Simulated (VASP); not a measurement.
**Absorption of Li3BrO from time-dependent hybrids**

Wanted: excitation energies of Li3BrO by functional. The cell has space group Pm-3m, a computed entry that need not be the common form of this compound. The start is a computed cell from the Materials Project.

Calculated with VASP 6.6.1; LDA; plane waves and PAW (Br, O, Li_sv), in the first sound run; inputs show where later runs differ.

### 1. Starting point

The structure is cubic, space group Pm-3m (No. 221). The conventional cell has a = 3.949 Å, b = 3.949 Å, c = 3.949 Å, α = 90.00°, β = 90.00°, γ = 90.00°. Br has 12 Li at 2.79 Å nearest. Nearest to O lie 6 Li at 1.97 Å. Li has 2 O at 1.97 Å and 4 Br at 2.79 Å and 8 Li at 2.79 Å nearest. Farther neighbours and most contacts between anions are not listed.

Coordinates:

```cif
data_structure
_symmetry_space_group_name_H-M 'P 1'
_symmetry_Int_Tables_number 1
_cell_length_a 3.9486
_cell_length_b 3.9486
_cell_length_c 3.9486
_cell_angle_alpha 90.000
_cell_angle_beta 90.000
_cell_angle_gamma 90.000
_cell_volume 61.57
loop_
_atom_site_label
_atom_site_type_symbol
_atom_site_fract_x
_atom_site_fract_y
_atom_site_fract_z
_atom_site_occupancy
Br1 Br 0.50000 0.50000 0.50000 1
O2 O 0.00000 0.00000 0.00000 1
Li3 Li 0.50000 0.00000 0.00000 1
Li4 Li 0.00000 0.00000 0.50000 1
Li5 Li 0.00000 0.50000 0.00000 1
```

### 2. Relaxation

The atoms are relaxed first inside the given cell, which is kept (ISIF = 2), since band edges depend on the positions.

INCAR reads:

```
SYSTEM = Li3BrO
PREC = Accurate
ENCUT = 650
EDIFF = 1E-06
NELM = 100
ISMEAR = 0
SIGMA = 0.05
LREAL = .FALSE.
ALGO = Normal
GGA = CA
NBANDS = 17
LWAVE = .FALSE.
LCHARG = .FALSE.
KPAR = 4
IBRION = 2
NSW = 60
ISIF = 2
EDIFFG = -0.01
```

POSCAR reads:

```
Li3BrO
1.0
    3.9486430000      0.0000000000      0.0000000000
    0.0000000000      3.9486430000      0.0000000000
    0.0000000000      0.0000000000      3.9486430000
Br O Li
1 1 3
Direct
    0.5000000000      0.5000000000      0.5000000000
    0.0000000000      0.0000000000      0.0000000000
    0.5000000000      0.0000000000      0.0000000000
    0.0000000000      0.0000000000      0.5000000000
    0.0000000000      0.5000000000      0.0000000000
```

KPOINTS reads:

```
Automatic mesh
0
Gamma
5 5 5
0 0 0
```

The projector-augmented-wave data sets are Br, O and Li_sv (PBE family, release 64).

The run is started by

```sh
$ mpirun -np 4 vasp_std
```

Log:

```text
[banner, memory and clock lines left out]
running    4 mpi-ranks, on    1 nodes
 distrk:  each k-point on    1 cores,    4 groups
 distr:  one band on    1 cores,    1 groups

 POSCAR found type information on POSCAR BrO Li
 POSCAR found :  3 types and       5 ions
|                                                                             |
|               ----> ADVICE to this user running VASP <----                  |
|                                                                             |
|     You enforced a specific xc type in the INCAR file but a different       |
|     [... a line on the potential file left out ...]
|     I HOPE YOU KNOW WHAT YOU ARE DOING!                                     |
|                                                                             |

 LDA part: xc-table for (Slater(with rela. corr.)+CA(PZ))
 , standard interpolation
 POSCAR, INCAR and KPOINTS ok, starting setup
 FFT: planning ... GRIDC
 FFT: planning ... GRID_SOFT
 FFT: planning ... GRID
 WAVECAR not read
 entering main loop
       N       E                     dE             d eps       ncg     rms          rms(c)
DAV:   1     0.134703921849E+03    0.13470E+03   -0.11646E+04   340   0.154E+03
DAV:   2    -0.124628772489E+02   -0.14717E+03   -0.14159E+03   426   0.327E+02
DAV:   3    -0.265492920095E+02   -0.14086E+02   -0.14028E+02   652   0.754E+01
DAV:   4    -0.268368288186E+02   -0.28754E+00   -0.28662E+00   438   0.135E+01
DAV:   5    -0.268471214117E+02   -0.10293E-01   -0.10289E-01   544   0.168E+00    0.938E+00
DAV:   6    -0.232489047507E+02    0.35982E+01   -0.12333E+01   385   0.225E+01    0.394E+00
DAV:   7    -0.231412455459E+02    0.10766E+00   -0.13129E+00   458   0.610E+00    0.296E+00
DAV:   8    -0.230213954255E+02    0.11985E+00   -0.38341E-01   367   0.412E+00    0.729E-01
DAV:   9    -0.230026562433E+02    0.18739E-01   -0.13752E-01   442   0.199E+00    0.288E-01
DAV:  10    -0.230028179953E+02   -0.16175E-03   -0.13415E-02   418   0.710E-01    0.112E-01
DAV:  11    -0.230027413689E+02    0.76626E-04   -0.92229E-04   430   0.218E-01    0.262E-02
DAV:  12    -0.230027432385E+02   -0.18695E-05   -0.14259E-04   501   0.777E-02    0.119E-02
DAV:  13    -0.230027365499E+02    0.66886E-05   -0.44513E-05   416   0.417E-02    0.379E-03
DAV:  14    -0.230027367540E+02   -0.20414E-06   -0.19275E-06   330   0.100E-02
   1 F= -.23002737E+02 E0= -.23002737E+02  d E =-.230027E+02
 curvature:   0.00 expect dE= 0.000E+00 dE for cont linesearch  0.000E+00
 trial: gam= 0.00000 g(F)=  0.000E+00 g(S)=  0.000E+00 ort = 0.000E+00 (trialstep = 0.100E+01)
 search vector abs. value=  0.100E-09
 reached required accuracy - stopping structural energy minimisation
```

Run time: 4.6 s. Hardware: 4 MPI ranks of Intel Xeon 6975P-C (Granite Rapids), shared host; peak memory 0.65 GiB; 13 s of CPU time.

Lines that name or quote the potential files are left out of all logs, and their timing lines are given in words.

OUTCAR, selected parts (step 2):

```text
ion  position               nearest neighbor table
   1  0.500  0.500  0.500-
   2  0.000  0.000  0.000-   3 1.97   4 1.97   5 1.97   4 1.97   5 1.97   3 1.97
   3  0.500  0.000  0.000-   2 1.97   2 1.97
   4  0.000  0.000  0.500-   2 1.97   2 1.97
   5  0.000  0.500  0.000-   2 1.97   2 1.97

  LATTYP: Found a simple cubic cell.
 ALAT       =     3.9486430000

 Subroutine GETGRP returns: Found 48 space group operations
 (whereof 48 operations were pure point group operations)

The static configuration has the point symmetry O_h .

 Found     10 irreducible k-points:

   k-points           NKPTS =     10   k-points in BZ     NKDIM =     10   number of bands    NBANDS=     17

   dimension x,y,z NGX =    36 NGY =   36 NGZ =   36
   dimension x,y,z NGXF=    72 NGYF=   72 NGZF=   72

   ENCUT  =  650.0 eV  47.77 Ry    6.91 a.u.   8.21  8.21  8.21*2*pi/ulx,y,z

   NELECT =      22.0000    total number of electrons

 k-points in reciprocal lattice and weights: Automatic mesh
   0.00000000  0.00000000  0.00000000       0.008
   0.20000000  0.00000000  0.00000000       0.048
   0.40000000  0.00000000  0.00000000       0.048
   0.20000000  0.20000000  0.00000000       0.096
   0.40000000  0.20000000  0.00000000       0.192
   0.40000000  0.40000000  0.00000000       0.096
   0.20000000  0.20000000  0.20000000       0.064
   0.40000000  0.20000000  0.20000000       0.192
   0.40000000  0.40000000  0.20000000       0.192
   0.40000000  0.40000000  0.40000000       0.064

 average (electrostatic) potential at core
       1 -63.1769       2 -70.0323       3 -59.9500       4 -59.9500       5 -59.9500

 E-fermi :   2.0133

 k-point     1 :       0.0000    0.0000    0.0000
  band No.  band energies     occupation
    ...
      7      -1.2221      2.00000
      8      -1.2221      2.00000
      9       1.3338      2.00000
     10       1.3338      2.00000
     11       1.3338      2.00000
     12       6.2306      0.00000
     13       7.8608      0.00000
     14       7.8608      0.00000
     15      13.1365      0.00000
     16      13.1365      0.00000
    ...

 k-point     2 :       0.2000    0.0000    0.0000
  band No.  band energies     occupation
    ...
      7      -1.0118      2.00000
      8      -1.0118      2.00000
      9       0.9683      2.00000
     10       1.1318      2.00000
     11       1.1318      2.00000
     12       6.8404      0.00000
     13       7.6627      0.00000
     14       9.0107      0.00000
     15      11.0916      0.00000
     16      11.0916      0.00000
    ...

 k-point     3 :       0.4000    0.0000    0.0000
  band No.  band energies     occupation
    ...
      7      -0.5021      2.00000
      8      -0.5021      2.00000
      9       0.6214      2.00000
     10       0.6214      2.00000
     11       0.6546      2.00000
     12       7.3813      0.00000
     13       7.6446      0.00000
     14      10.0138      0.00000
     15      10.0138      0.00000
     16      11.1650      0.00000
    ...

  Total       -1.2556217     -1.2556217     -1.2556217     -0.0000000     -0.0000000      0.0000000
  in kB      -32.6757664    -32.6757664    -32.6757664     -0.0000000     -0.0000000      0.0000000
  external PRESSURE =     -32.6757664 kB  Pullay stress =       0.0000000 kB

  energy-cutoff  :      650.00
  volume of cell :       61.57
      direct lattice vectors                 reciprocal lattice vectors
     3.948643000  0.000000000  0.000000000     0.253251560  0.000000000  0.000000000
     0.000000000  3.948643000  0.000000000     0.000000000  0.253251560  0.000000000
     0.000000000  0.000000000  3.948643000     0.000000000  0.000000000  0.253251560

 POSITION                                       TOTAL-FORCE (eV/Angst)
 -----------------------------------------------------------------------------------
      1.97432      1.97432      1.97432         0.000000      0.000000      0.000000
      0.00000      0.00000      0.00000         0.000000      0.000000      0.000000
      1.97432      0.00000      0.00000         0.000000      0.000000      0.000000
      0.00000      0.00000      1.97432         0.000000      0.000000      0.000000
      0.00000      1.97432      0.00000         0.000000      0.000000      0.000000
 -----------------------------------------------------------------------------------
    total drift:                                0.000000      0.000000     -0.000000

  FREE ENERGIE OF THE ION-ELECTRON SYSTEM (eV)
  ---------------------------------------------------
  free  energy   TOTEN  =       -23.0027367540 eV

  energy  without entropy=      -23.0027367540  energy(sigma->0) =      -23.00273675

 reached required accuracy - stopping structural energy minimisation

[... 3 further parts left out ...]
```

The PAW data sets were made with PBE, though LDA sets exist; this is a small mismatch. The run keeps the 48 symmetry operations of its start, so it cannot find a distortion of lower symmetry.

The forces vanish from the start, and no atom moves.

This step gave:

- free energy (TOTEN): -23.00 eV
- Fermi energy: 2.013 eV
- pressure: -3.268 GPa

The forces stay under 1e-4 eV/Å.

### 3. Ground state at LDA

Many-body steps start from the orbitals of a self-consistent run, here LDA. EDIFF is tight for accurate orbitals, and a narrow smearing avoids fractional occupations.

INCAR reads:

```
SYSTEM = Li3BrO
PREC = Accurate
ENCUT = 530
EDIFF = 1E-08
NELM = 100
ISMEAR = 0
SIGMA = 0.01
LREAL = .FALSE.
ALGO = Normal
GGA = CA
NBANDS = 17
LORBIT = 11
LWAVE = .TRUE.
LCHARG = .FALSE.
KPAR = 4
```

POSCAR is that of step 2.

KPOINTS reads:

```
Automatic mesh
0
Gamma
4 4 4
0 0 0
```

The run is started by

```sh
$ mpirun -np 4 vasp_std
```

Log:

```text
[banner, memory and clock lines left out]
running    4 mpi-ranks, on    1 nodes
 distrk:  each k-point on    1 cores,    4 groups
 distr:  one band on    1 cores,    1 groups

 POSCAR found type information on POSCAR BrO Li
 POSCAR found :  3 types and       5 ions
 [... a notice as in an earlier step ...]

 LDA part: xc-table for (Slater(with rela. corr.)+CA(PZ))
 , standard interpolation
 POSCAR, INCAR and KPOINTS ok, starting setup
 FFT: planning ... GRIDC
 FFT: planning ... GRID_SOFT
 FFT: planning ... GRID
 WAVECAR not read
 entering main loop
       N       E                     dE             d eps       ncg     rms          rms(c)
DAV:   1     0.128867787673E+03    0.12887E+03   -0.10551E+04   340   0.137E+03
DAV:   2    -0.124486542584E+02   -0.14132E+03   -0.13731E+03   410   0.303E+02
DAV:   3    -0.265756617075E+02   -0.14127E+02   -0.14060E+02   651   0.734E+01
DAV:   4    -0.268347325516E+02   -0.25907E+00   -0.25874E+00   461   0.123E+01
DAV:   5    -0.268437161186E+02   -0.89836E-02   -0.89807E-02   518   0.157E+00    0.938E+00
DAV:   6    -0.232526471248E+02    0.35911E+01   -0.12535E+01   355   0.221E+01    0.395E+00
DAV:   7    -0.231381455630E+02    0.11450E+00   -0.12467E+00   446   0.579E+00    0.293E+00
DAV:   8    -0.230175252991E+02    0.12062E+00   -0.37074E-01   354   0.403E+00    0.709E-01
DAV:   9    -0.230008968606E+02    0.16628E-01   -0.12896E-01   425   0.182E+00    0.301E-01
DAV:  10    -0.230010330649E+02   -0.13620E-03   -0.14058E-02   409   0.674E-01    0.998E-02
DAV:  11    -0.230008876116E+02    0.14545E-03   -0.97453E-04   419   0.213E-01    0.251E-02
DAV:  12    -0.230008932195E+02   -0.56078E-05   -0.14794E-04   474   0.731E-02    0.114E-02
DAV:  13    -0.230008870102E+02    0.62093E-05   -0.48353E-05   415   0.395E-02    0.408E-03
DAV:  14    -0.230008872044E+02   -0.19423E-06   -0.21205E-06   392   0.947E-03    0.163E-03
DAV:  15    -0.230008871327E+02    0.71705E-07   -0.62600E-07   450   0.426E-03    0.671E-04
DAV:  16    -0.230008871347E+02   -0.19436E-08   -0.31083E-08   375   0.109E-03
   1 F= -.23000887E+02 E0= -.23000887E+02  d E =-.115024E-37
 writing wavefunctions
```

It took 3.6 s on 4 MPI ranks; peak memory 0.56 GiB.

From OUTCAR (step 3):

```text
The static configuration has the point symmetry O_h .

 Found     10 irreducible k-points:

   dimension x,y,z NGX =    30 NGY =   30 NGZ =   30
   dimension x,y,z NGXF=    60 NGYF=   60 NGZF=   60

   ENCUT  =  530.0 eV  38.95 Ry    6.24 a.u.   7.41  7.41  7.41*2*pi/ulx,y,z

   NELECT =      22.0000    total number of electrons

 E-fermi :   1.8400

 k-point     1 :       0.0000    0.0000    0.0000
  band No.  band energies     occupation
    ...
      7      -1.2199      2.00000
      8      -1.2199      2.00000
      9       1.3350      2.00000
     10       1.3350      2.00000
     11       1.3350      2.00000
     12       6.2354      0.00000
     13       7.8643      0.00000
     14       7.8643      0.00000
     15      13.1376      0.00000
     16      13.1376      0.00000
    ...

 k-point     2 :       0.2500    0.0000    0.0000
  band No.  band energies     occupation
    ...
      7      -0.8984      2.00000
      8      -0.8984      2.00000
      9       0.8580      2.00000
     10       1.0232      2.00000
     11       1.0232      2.00000
     12       7.0664      0.00000
     13       7.5829      0.00000
     14       9.6185      0.00000
     15      10.7122      0.00000
     16      10.7122      0.00000
    ...

  Total       -1.1841120     -1.1841120     -1.1841120     -0.0000000     -0.0000000      0.0000000
  in kB      -30.8148292    -30.8148292    -30.8148292     -0.0000000     -0.0000000      0.0000000
  external PRESSURE =     -30.8148292 kB  Pullay stress =       0.0000000 kB

  energy-cutoff  :      530.00
  volume of cell :       61.57
      direct lattice vectors                 reciprocal lattice vectors
     3.948643000  0.000000000  0.000000000     0.253251560  0.000000000  0.000000000
     0.000000000  3.948643000  0.000000000     0.000000000  0.253251560  0.000000000
     0.000000000  0.000000000  3.948643000     0.000000000  0.000000000  0.253251560

 POSITION                                       TOTAL-FORCE (eV/Angst)
 -----------------------------------------------------------------------------------
      1.97432      1.97432      1.97432         0.000000      0.000000      0.000000
      0.00000      0.00000      0.00000         0.000000      0.000000      0.000000
      1.97432      0.00000      0.00000         0.000000      0.000000      0.000000
      0.00000      0.00000      1.97432         0.000000      0.000000      0.000000
      0.00000      1.97432      0.00000         0.000000      0.000000      0.000000
 -----------------------------------------------------------------------------------
    total drift:                                0.000000     -0.000000      0.000000

  FREE ENERGIE OF THE ION-ELECTRON SYSTEM (eV)
  ---------------------------------------------------
  free  energy   TOTEN  =       -23.0008871347 eV

  energy  without entropy=      -23.0008871347  energy(sigma->0) =      -23.00088713

 total charge
# of ion       s       p       d       tot
------------------------------------------
    1        1.597   3.283   0.011   4.891
    2        1.526   3.449   0.000   4.975
    3        2.025   0.078   0.000   2.103
    4        2.025   0.078   0.000   2.103
    5        2.025   0.078   0.000   2.103
--------------------------------------------------
tot          9.198   6.965   0.011  16.174

[... 4 parts as in an earlier step ...]

[... 6 further parts left out ...]
```

The gap is read on the k-mesh alone, so it is an upper bound where the band edges lie off the mesh.

A gap read on the k-mesh alone can miss the band edges.

This step gave:

```yaml
fermi_energy: 1.84 eV
pressure: -3.081 GPa
gap_on_the_k_mesh: 4.235 eV
least_direct_gap_on_the_k_mesh: 4.235 eV
```

### 4. Empty bands, functional LDA

ALGO = Exact diagonalises the converged Hamiltonian in one step, and LOPTICS writes the k-derivatives of the orbitals (WAVEDER), which give the transition dipoles.

INCAR reads:

```
SYSTEM = Li3BrO
PREC = Accurate
ENCUT = 530
ISMEAR = 0
SIGMA = 0.01
LREAL = .FALSE.
GGA = CA
NBANDS = 28
ALGO = Exact
NELM = 1
LWAVE = .TRUE.
LCHARG = .FALSE.
LOPTICS = .TRUE.
NEDOS = 1000
CSHIFT = 0.1
```

POSCAR is that of step 3.

KPOINTS is that of step 3.

The run is started by

```sh
$ mpirun -np 4 vasp_std
```

Log:

```text
[banner, memory and clock lines left out]
running    4 mpi-ranks, on    1 nodes
 distrk:  each k-point on    4 cores,    1 groups
 distr:  one band on    1 cores,    4 groups

 POSCAR found type information on POSCAR BrO Li
 POSCAR found :  3 types and       5 ions
 [... a notice as in an earlier step ...]

 LDA part: xc-table for (Slater(with rela. corr.)+CA(PZ))
 , standard interpolation
 found WAVECAR, reading the header
  number of bands has changed, file:    17 present:    28
  trying to continue reading WAVECAR, but it might fail
 POSCAR, INCAR and KPOINTS ok, starting setup
 FFT: planning ... GRIDC
 FFT: planning ... GRID_SOFT
 FFT: planning ... GRID
 reading WAVECAR
 random initialization beyond band           17
 the WAVECAR file was read successfully
 initial charge from wavefunction
 entering main loop
       N       E                     dE             d eps       ncg     rms          rms(c)
DIA:   1    -0.230008871453E+02   -0.23001E+02    0.00000E+00     0   0.000E+00
   1 F= -.23000887E+02 E0= -.23000887E+02  d E =-.183245E-11
 writing wavefunctions
 optical routines
 imaginary and real dielectric function
 recalculating local potential from charge density
 direction            1
 direction            2
 direction            3
```

It took 22 s on 4 MPI ranks; peak memory 1.1 GiB.

Parts of OUTCAR (step 4):

```text
The static configuration has the point symmetry O_h .

 Found     10 irreducible k-points:

   k-points           NKPTS =     10   k-points in BZ     NKDIM =     10   number of bands    NBANDS=     28

   NELECT =      22.0000    total number of electrons

 E-fermi :   1.7951

 k-point     1 :       0.0000    0.0000    0.0000
  band No.  band energies     occupation
    ...
      7      -1.2199      2.00000
      8      -1.2199      2.00000
      9       1.3352      2.00000
     10       1.3352      2.00000
     11       1.3352      2.00000
     12       6.2354      0.00000
     13       7.8643      0.00000
     14       7.8643      0.00000
     15      13.1377      0.00000
     16      13.1377      0.00000
    ...

 k-point     2 :       0.2500    0.0000    0.0000
  band No.  band energies     occupation
    ...
      7      -0.8984      2.00000
      8      -0.8984      2.00000
      9       0.8582      2.00000
     10       1.0234      2.00000
     11       1.0234      2.00000
     12       7.0664      0.00000
     13       7.5829      0.00000
     14       9.6184      0.00000
     15      10.7122      0.00000
     16      10.7122      0.00000
    ...

  Total       -1.1860833     -1.1860833     -1.1860833      0.0000000     -0.0000000     -0.0000000
  in kB      -30.8661281    -30.8661281    -30.8661281      0.0000000     -0.0000000     -0.0000000
  external PRESSURE =     -30.8661281 kB  Pullay stress =       0.0000000 kB

  FREE ENERGIE OF THE ION-ELECTRON SYSTEM (eV)
  ---------------------------------------------------
  free  energy   TOTEN  =       -23.0008871453 eV

  energy  without entropy=      -23.0008871453  energy(sigma->0) =      -23.00088715

 plasma frequency squared (from intraband transitions) (eV^2)
  --------------------------------------------------------------------------------------
       0.000      -0.000       0.000
      -0.000       0.000       0.000
       0.000       0.000       0.000

[... 8 parts as in an earlier step ...]

[... 5 further parts left out ...]
```

WAVECAR now holds 28 bands for 22 electrons. Its independent-particle dielectric tensor has xx, yy, zz = 3.9, 3.9, 3.9 on this mesh, which isn't tested for convergence in mesh or bands and lacks local fields.

[end of part 1 of 5]

[Lines on the potential files, build, host, timing and source positions are cut from VASP's logs without a mark.]

[Logs are printed without paths, hosts, clocks, repeated set-up lines and the standing remarks that a program may print on its own settings, such as how far it seeks lower states.]

[Hosts, paths, dates, database ids (printed as entryN), source tags and the programs' standing remarks are cut or masked in the printed files.]

[Pressures printed for these runs are not shown converged in the cutoff: they can be off by several GPa and have the wrong sign.]

[In band tables of VASP the shares of atoms and orbitals are scaled to a sum of 1 inside the atoms' spheres.]
